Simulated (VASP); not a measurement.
# A vacancy on the Nb site in NbSi2

Aim: the formation energy and local structure of a vacancy on the Nb site in NbSi2. The start is a cell from a database of measured crystal structures.

Program: VASP 6.6.1. Level of theory: PBE; plane waves and PAW (Nb_pv, Si), in the first sound run; inputs show where later runs differ. Results are calculated unless marked as measured.

Report form: the programs' logs are mostly left out.

**1. The host crystal**

The structure is hexagonal, space group P6_222 (No. 180). Conventional cell: a = 4.819 Å, b = 4.819 Å, c = 6.592 Å, α = 90.00°, β = 90.00°, γ = 120.00°. Nearest to Nb lie 10 Si at 2.62 to 2.84 Å. Si has 5 Si at 2.57 to 2.84 Å and 5 Nb at 2.62 to 2.84 Å nearest. Farther neighbours are not listed.

**2. The host at zero pressure**

The later steps need the crystal at this functional's own lattice; a raised cutoff keeps the stress reliable while the cell changes.

INCAR reads:

```
SYSTEM = NbSi2
PREC = Normal
ENCUT = 350
EDIFF = 1E-05
NELM = 120
ISMEAR = 0
SIGMA = 0.05
LREAL = Auto
ALGO = Fast
GGA = PE
NBANDS = 37
LASPH = .TRUE.
LORBIT = 11
LWAVE = .FALSE.
LCHARG = .FALSE.
KPAR = 4
IBRION = 2
NSW = 40
ISIF = 3
EDIFFG = -0.03
POTIM = 0.4
```

POSCAR reads:

```
NbSi2
1.0
    4.8190000000      0.0000000000      0.0000000000
   -2.4095000000      4.1733764208      0.0000000000
    0.0000000000      0.0000000000      6.5920000000
Nb Si
3 6
Direct
    0.0000000000      0.5000000000      0.1666666667
    0.5000000000      0.5000000000      0.8333333333
    0.5000000000      0.0000000000      0.5000000000
    0.3198000000      0.1599000000      0.1666666667
    0.1599000000      0.8401000000      0.8333333333
    0.8401000000      0.6802000000      0.5000000000
    0.6802000000      0.8401000000      0.1666666667
    0.8401000000      0.1599000000      0.8333333333
    0.1599000000      0.3198000000      0.5000000000
```

KPOINTS reads:

```
Automatic mesh
0
Gamma
4 4 3
0 0 0
```

The projector-augmented-wave data sets are Nb_pv and Si (PBE family, release 64).

The run is started by

```sh
> mpirun -np 4 vasp_std
```

It took 16 s on 4 MPI ranks of Intel Xeon Platinum 8259CL at 2.50GHz (Skylake/Cascade Lake), shared host; peak memory 0.59 GiB; 61 s of CPU time.

This run has no spin polarisation. Its electron count is odd, so without a moment it is a metal by construction. The k-mesh is coarse for a metal. The run keeps the 12 symmetry operations of its start, so it cannot find a distortion of lower symmetry.

Relaxation path:

| step | energy less that of the first step (eV) | largest force (eV/Å) | pressure (GPa) | volume (Å³) |
| --- | --- | --- | --- | --- |
| 1 | 0.0000 | 0.1304 | 0.98 | 132.58 |
| 2 | -0.0053 | 0.0406 | -1.07 | 133.97 |
| 3 | -0.0072 | 0.0727 | -0.41 | 133.48 |
| 4 | -0.0086 | 0.0275 | 0.05 | 133.11 |

| conventional cell, symmetrised | before | after | change |
| --- | --- | --- | --- |
| a (Å) | 4.819 | 4.814 | -0.1 % |
| b (Å) | 4.819 | 4.814 | -0.1 % |
| c (Å) | 6.592 | 6.633 | +0.6 % |
| volume (Å³/atom) | 14.73 | 14.79 | +0.4 % |

The relaxed structure:

```cif
data_structure
_symmetry_space_group_name_H-M 'P 1'
_symmetry_Int_Tables_number 1
_cell_length_a 4.8138
_cell_length_b 4.8138
_cell_length_c 6.6328
_cell_angle_alpha 90.000
_cell_angle_beta 90.000
_cell_angle_gamma 120.000
_cell_volume 133.11
loop_
_atom_site_label
_atom_site_type_symbol
_atom_site_fract_x
_atom_site_fract_y
_atom_site_fract_z
_atom_site_occupancy
Nb1 Nb 0.00000 0.50000 0.16667 1
Nb2 Nb 0.50000 0.50000 0.83333 1
Nb3 Nb 0.50000 0.00000 0.50000 1
Si4 Si 0.31825 0.15912 0.16667 1
Si5 Si 0.15912 0.84088 0.83333 1
Si6 Si 0.84088 0.68175 0.50000 1
Si7 Si 0.68175 0.84088 0.16667 1
Si8 Si 0.84088 0.15912 0.83333 1
Si9 Si 0.15912 0.31825 0.50000 1
```

This step gave:

| Item | Value |
| --- | --- |
| electronic cycles | 35 |
| electrons | 57 |
| free energy (TOTEN) | -67.7548 eV |
| energy at zero smearing | -67.7505 eV |
| Fermi energy | 8.829 eV |
| metallic | yes |

The run ended after 4 ionic steps, 0.009 eV below its first step, once forces and stress met EDIFFG = -0.03.

**3. The perfect supercell**

System of this step: NbSi2. The structure is hexagonal, space group P6_222 (No. 180). Conventional cell: a = 4.814 Å, b = 4.814 Å, c = 6.633 Å, α = 90.00°, β = 90.00°, γ = 120.00°. Nearest to Nb lie 10 Si at 2.63 to 2.84 Å. Nb has 10 Si at 2.63 to 2.84 Å nearest. Nearest to Si lie 5 Si at 2.58 to 2.84 Å and 5 Nb at 2.63 to 2.84 Å. Si has 5 Si at 2.58 to 2.84 Å and 5 Nb at 2.63 to 2.84 Å nearest. Farther neighbours are not listed.

The same cell, mesh and cutoff without the defect give the energy to subtract and, in a gapped host, the band edges to count from, so that most errors cancel.

INCAR reads:

```
SYSTEM = NbSi2
PREC = Normal
ENCUT = 300
EDIFF = 1E-05
NELM = 120
ISMEAR = 1
SIGMA = 0.2
LREAL = Auto
ALGO = Fast
GGA = PE
NBANDS = 140
LASPH = .TRUE.
LORBIT = 11
LWAVE = .FALSE.
LCHARG = .FALSE.
KPAR = 4
```

POSCAR reads:

```
NbSi2
1.0
   -7.2206827098      4.1688631062      6.6328203778
    7.2206827098     -4.1688631062      6.6328203778
    2.4068942366      4.1688631062     -6.6328203778
Nb Si
12 24
Direct
    0.3333333333      0.0833333333      0.2500000000
    0.8333333333      0.5833333333      0.2500000000
    0.8333333334      0.0833333334      0.7500000000
    0.3333333333      0.5833333333      0.7500000000
    0.6666666666      0.6666666666      0.5000000000
    0.1666666667      0.1666666667      0.5000000000
    0.1666666667      0.6666666666      0.0000000000
    0.6666666666      0.1666666666      0.0000000000
    0.2500000000      0.5000000000      0.2500000000
    0.7500000000      0.0000000000      0.2500000000
    0.7500000000      0.5000000000      0.7500000000
    0.2500000000      0.0000000000      0.7500000000
    0.1628945865      0.2424558397      0.2386837596
    0.6628945865      0.7424558398      0.2386837596
    0.6628945865      0.2424558398      0.7386837596
    0.1628945865      0.7424558397      0.7386837596
    0.8371054134      0.4962279198      0.5000000000
    0.3371054135      0.9962279198      0.5000000000
    0.3371054134      0.4962279198      0.0000000000
    0.8371054134      0.9962279198      0.0000000000
    0.5908774936      0.6704387468      0.7613162404
    0.0908774936      0.1704387468      0.7613162404
    0.0908774936      0.6704387468      0.2613162404
    0.5908774936      0.1704387468      0.2613162404
    0.5037720802      0.4242108269      0.7613162404
    0.0037720801      0.9242108269      0.7613162404
    0.0037720801      0.4242108269      0.2613162404
    0.5037720801      0.9242108269      0.2613162404
    0.4962279198      0.8371054134      0.5000000000
    0.9962279198      0.3371054134      0.5000000000
    0.9962279198      0.8371054134      0.0000000000
    0.4962279198      0.3371054134      0.0000000000
    0.4091225064      0.3295612532      0.2386837596
    0.9091225064      0.8295612532      0.2386837596
    0.9091225064      0.3295612532      0.7386837596
    0.4091225064      0.8295612532      0.7386837596
```

KPOINTS reads:

```
Automatic mesh
0
Gamma
5 5 5
0 0 0
```

The run is started by

```sh
> mpirun -np 4 vasp_std
```

Wall time 6.1 min (4 MPI ranks); peak memory 2.6 GiB; 24 min of CPU time.

This step gave:

* electronic cycles: 20
* electrons: 228
* free energy (TOTEN): -270.9719 eV
* energy at zero smearing: -270.9692 eV
* Fermi energy: 8.720 eV

The host is treated as a metal, as its relaxation found a gap under 0.3 eV or none, and only the neutral defect is run.

**4. Reference Nb**

This step: PBE; plane waves and PAW (Nb_pv) (VASP 6.6.1).

System of this step: Nb. Symmetry: Im-3m, No. 229, cubic system. Conventional cell: a = 3.300 Å, b = 3.300 Å, c = 3.300 Å, α = 90.00°, β = 90.00°, γ = 90.00°. Nearest to Nb lie 8 Nb at 2.86 Å.

The reference for Nb is its crystal, relaxed at the cutoff of the large cell.

INCAR reads:

```
SYSTEM = Nb
PREC = Normal
ENCUT = 300
EDIFF = 1E-05
NELM = 120
ISMEAR = 1
SIGMA = 0.1
LREAL = Auto
ALGO = Fast
GGA = PE
NBANDS = 11
LASPH = .TRUE.
LORBIT = 11
LWAVE = .FALSE.
LCHARG = .FALSE.
KPAR = 4
IBRION = 2
NSW = 25
ISIF = 3
EDIFFG = -0.02
POTIM = 0.4
```

POSCAR reads:

```
Nb
1.0
   -1.6500000000      1.6500000000      1.6500000000
    1.6500000000     -1.6500000000      1.6500000000
    1.6500000000      1.6500000000     -1.6500000000
Nb
1
Direct
    0.0000000000      0.0000000000      0.0000000000
```

KPOINTS reads:

```
Automatic mesh
0
Gamma
11 11 11
0 0 0
```

The projector-augmented-wave data sets are Nb_pv (PBE family, release 64).

The run is started by

```sh
> mpirun -np 4 vasp_std
```

It took 5 s on 4 MPI ranks; peak memory 0.4 GiB; 17 s of CPU time.

The run keeps the 48 symmetry operations of its start, so it cannot find a distortion of lower symmetry.

The steps of the relaxation:

| step | energy less that of the first step (eV) | largest force (eV/Å) | pressure (GPa) | volume (Å³) |
| --- | --- | --- | --- | --- |
| 1 | 0.0000 | 0.0000 | 3.62 | 17.97 |
| 2 | 0.0031 | 0.0000 | -4.52 | 18.83 |
| 3 | -0.0040 | 0.0000 | -0.13 | 18.33 |

| conventional cell, symmetrised | before | after | change |
| --- | --- | --- | --- |
| a (Å) | 3.300 | 3.322 | +0.7 % |
| b (Å) | 3.300 | 3.322 | +0.7 % |
| c (Å) | 3.300 | 3.322 | +0.7 % |
| volume (Å³/atom) | 17.97 | 18.33 | +2.0 % |

The relaxed structure:

```
Nb
1.0
    -1.66111    1.66111    1.66111
     1.66111   -1.66111    1.66111
     1.66111    1.66111   -1.66111
Nb
1
Cartesian
  0.0000 0.0000 0.0000
```

Numbers from this step:

| Quantity | Value |
| --- | --- |
| electronic cycles | 27 |
| electrons | 11 |
| free energy (TOTEN) | -10.08 eV |
| energy at zero smearing | -10.07 eV |
| Fermi energy | 4.782 eV |

The run ended after 3 ionic steps, 0.004 eV below its first step, once forces and stress met EDIFFG = -0.02.

Energy at zero smearing: -10.07475 eV.

**5. Reference Si**

This step: PBE; plane waves and PAW (Si) (VASP 6.6.1).

System of this step: Si. It takes space group Fd-3m (No. 227, cubic). Conventional cell: a = 5.430 Å, b = 5.430 Å, c = 5.430 Å, α = 90.00°, β = 90.00°, γ = 90.00°. Nearest to Si lie 4 Si at 2.35 Å.

Si is not exchanged here; its energy serves the host's formation enthalpy.

INCAR reads:

```
SYSTEM = Si
PREC = Normal
ENCUT = 300
EDIFF = 1E-05
NELM = 120
ISMEAR = 0
SIGMA = 0.1
LREAL = Auto
ALGO = Fast
GGA = PE
NBANDS = 10
LORBIT = 11
LWAVE = .FALSE.
LCHARG = .FALSE.
KPAR = 4
LASPH = .TRUE.
IBRION = 2
NSW = 25
ISIF = 3
EDIFFG = -0.02
POTIM = 0.4
```

POSCAR reads:

```
Si
1.0
    0.0000000000      2.7150000000      2.7150000000
    2.7150000000      0.0000000000      2.7150000000
    2.7150000000      2.7150000000      0.0000000000
Si
2
Direct
    0.0000000000      0.0000000000      0.0000000000
    0.2500000000      0.2500000000      0.2500000000
```

KPOINTS reads:

```
Automatic mesh
0
Gamma
9 9 9
0 0 0
```

PAW data sets: Si (PBE family, release 64).

The run is started by

```sh
> mpirun -np 4 vasp_std
```

Elapsed: 2.8 s, on 4 MPI ranks; peak memory 0.42 GiB; 7.5 s of CPU time.

The gap is read on the k-mesh alone, so it is an upper bound where the band edges lie off the mesh.

Step by step:

| step | energy less that of the first step (eV) | largest force (eV/Å) | pressure (GPa) | volume (Å³) |
| --- | --- | --- | --- | --- |
| 1 | 0.0000 | 0.0000 | 1.80 | 40.03 |
| 2 | -0.0036 | 0.0000 | -0.64 | 41.08 |
| 3 | -0.0042 | 0.0000 | 0.00 | 40.79 |

| conventional cell, symmetrised | before | after | change |
| --- | --- | --- | --- |
| a (Å) | 5.430 | 5.464 | +0.6 % |
| b (Å) | 5.430 | 5.464 | +0.6 % |
| c (Å) | 5.430 | 5.464 | +0.6 % |
| volume (Å³/atom) | 20.01 | 20.39 | +1.9 % |

The relaxed structure:

```cif
data_structure
_symmetry_space_group_name_H-M 'P 1'
_symmetry_Int_Tables_number 1
_cell_length_a 3.8637
_cell_length_b 3.8637
_cell_length_c 3.8637
_cell_angle_alpha 60.000
_cell_angle_beta 60.000
_cell_angle_gamma 60.000
_cell_volume 40.79
loop_
_atom_site_label
_atom_site_type_symbol
_atom_site_fract_x
_atom_site_fract_y
_atom_site_fract_z
_atom_site_occupancy
Si1 Si 0.00000 0.00000 0.00000 1
Si2 Si 0.25000 0.25000 0.25000 1
```

Numbers from this step:

```yaml
electronic_cycles: 20
electrons: 8
free_energy_toten: -10.84 eV
fermi_energy: 5.950 eV
metallic: no
gap_on_the_k_mesh: 0.6199 eV
least_direct_gap_on_the_k_mesh: 2.560 eV
```

The run ended after 3 ionic steps, 0.004 eV below its first step, once forces and stress met EDIFFG = -0.02.

Energy at zero smearing: -10.84425 eV.

**6. Relaxing the defect**

This step: PBE; plane waves and PAW (Nb_pv, Si) (VASP 6.6.1).

System of this step: Nb11Si24. The cell holds 35 atoms: 11 Nb and 24 Si. Cell: a = 10.654 Å, b = 10.654 Å, c = 8.196 Å, α = 120.3°, β = 120.3°, γ = 103.0°. It derives from NbSi2. Nearest the centre at fractional (0.333, 0.083, 0.250): Si23 at 2.63 Å, Si32 at 2.63 Å, Si30 at 2.63 Å, Si17 at 2.63 Å, Si12 at 2.75 Å, Si27 at 2.75 Å, Si14 at 2.75 Å, Si25 at 2.75 Å.

The host is treated as a metal, since its gap is under 0.3 eV or closed. The run keeps 2 symmetry operations, which cuts the number of k-points but bars distortions that break them. The atoms relax at the host's fixed cell.

INCAR reads:

```
SYSTEM = Nb11Si24
PREC = Normal
ENCUT = 300
EDIFF = 1E-05
NELM = 120
ISMEAR = 1
SIGMA = 0.2
LREAL = Auto
ALGO = Fast
GGA = PE
NBANDS = 136
LASPH = .TRUE.
LORBIT = 11
LWAVE = .FALSE.
LCHARG = .TRUE.
KPAR = 4
IBRION = 2
NSW = 50
ISIF = 2
EDIFFG = -0.03
POTIM = 0.4
MAXMIX = 40
ISYM = 2
```

POSCAR reads:

```
Nb11Si24
1.0
   -7.2206827098      4.1688631062      6.6328203778
    7.2206827098     -4.1688631062      6.6328203778
    2.4068942366      4.1688631062     -6.6328203778
Nb Si
11 24
Direct
    0.8333333300      0.5833333300      0.2500000000
    0.8333333300      0.0833333300      0.7500000000
    0.3333333300      0.5833333300      0.7500000000
    0.6666666700      0.6666666700      0.5000000000
    0.1666666700      0.1666666700      0.5000000000
    0.1666666700      0.6666666700      0.0000000000
    0.6666666700      0.1666666700      0.0000000000
    0.2500000000      0.5000000000      0.2500000000
    0.7500000000      0.0000000000      0.2500000000
    0.7500000000      0.5000000000      0.7500000000
    0.2500000000      0.0000000000      0.7500000000
    0.1628945900      0.2424558400      0.2386837600
    0.6628945900      0.7424558400      0.2386837600
    0.6628945900      0.2424558400      0.7386837600
    0.1628945900      0.7424558400      0.7386837600
    0.8371054100      0.4962279200      0.5000000000
    0.3371054100      0.9962279200      0.5000000000
    0.3371054100      0.4962279200      0.0000000000
    0.8371054100      0.9962279200      0.0000000000
    0.5908774900      0.6704387500      0.7613162400
    0.0908774900      0.1704387500      0.7613162400
    0.0908774900      0.6704387500      0.2613162400
    0.5908774900      0.1704387500      0.2613162400
    0.5037720800      0.4242108300      0.7613162400
    0.0037720800      0.9242108300      0.7613162400
    0.0037720800      0.4242108300      0.2613162400
    0.5037720800      0.9242108300      0.2613162400
    0.4962279200      0.8371054100      0.5000000000
    0.9962279200      0.3371054100      0.5000000000
    0.9962279200      0.8371054100      0.0000000000
    0.4962279200      0.3371054100      0.0000000000
    0.4091225100      0.3295612500      0.2386837600
    0.9091225100      0.8295612500      0.2386837600
    0.9091225100      0.3295612500      0.7386837600
    0.4091225100      0.8295612500      0.7386837600
```

KPOINTS reads:

```
Automatic mesh
0
Gamma
5 5 5
0 0 0
```

Potentials, in the order of the species: Nb_pv and Si (PBE family, release 64).

The run is started by

```sh
> mpirun -np 4 vasp_std
```

Elapsed: 47 min, on 4 MPI ranks; peak memory 3.4 GiB; 3.1 h of CPU time.

The run keeps the 2 symmetry operations of its start, so it cannot find a distortion of lower symmetry.

(Continued in part 2 of 2.)

[Lines on the potential files, build, host, timing and source positions are cut from VASP's logs without a mark.]

[Logs are printed without paths, hosts, clocks, repeated set-up lines and the standing remarks that a program may print on its own settings, such as how far it seeks lower states.]

[Hosts, paths, dates, database ids (printed as entryN), source tags and the programs' standing remarks are cut or masked in the printed files.]

[Runs that stopped without an error message from VASP are left out.]

[In band tables of VASP the shares of atoms and orbitals are scaled to a sum of 1 inside the atoms' spheres.]
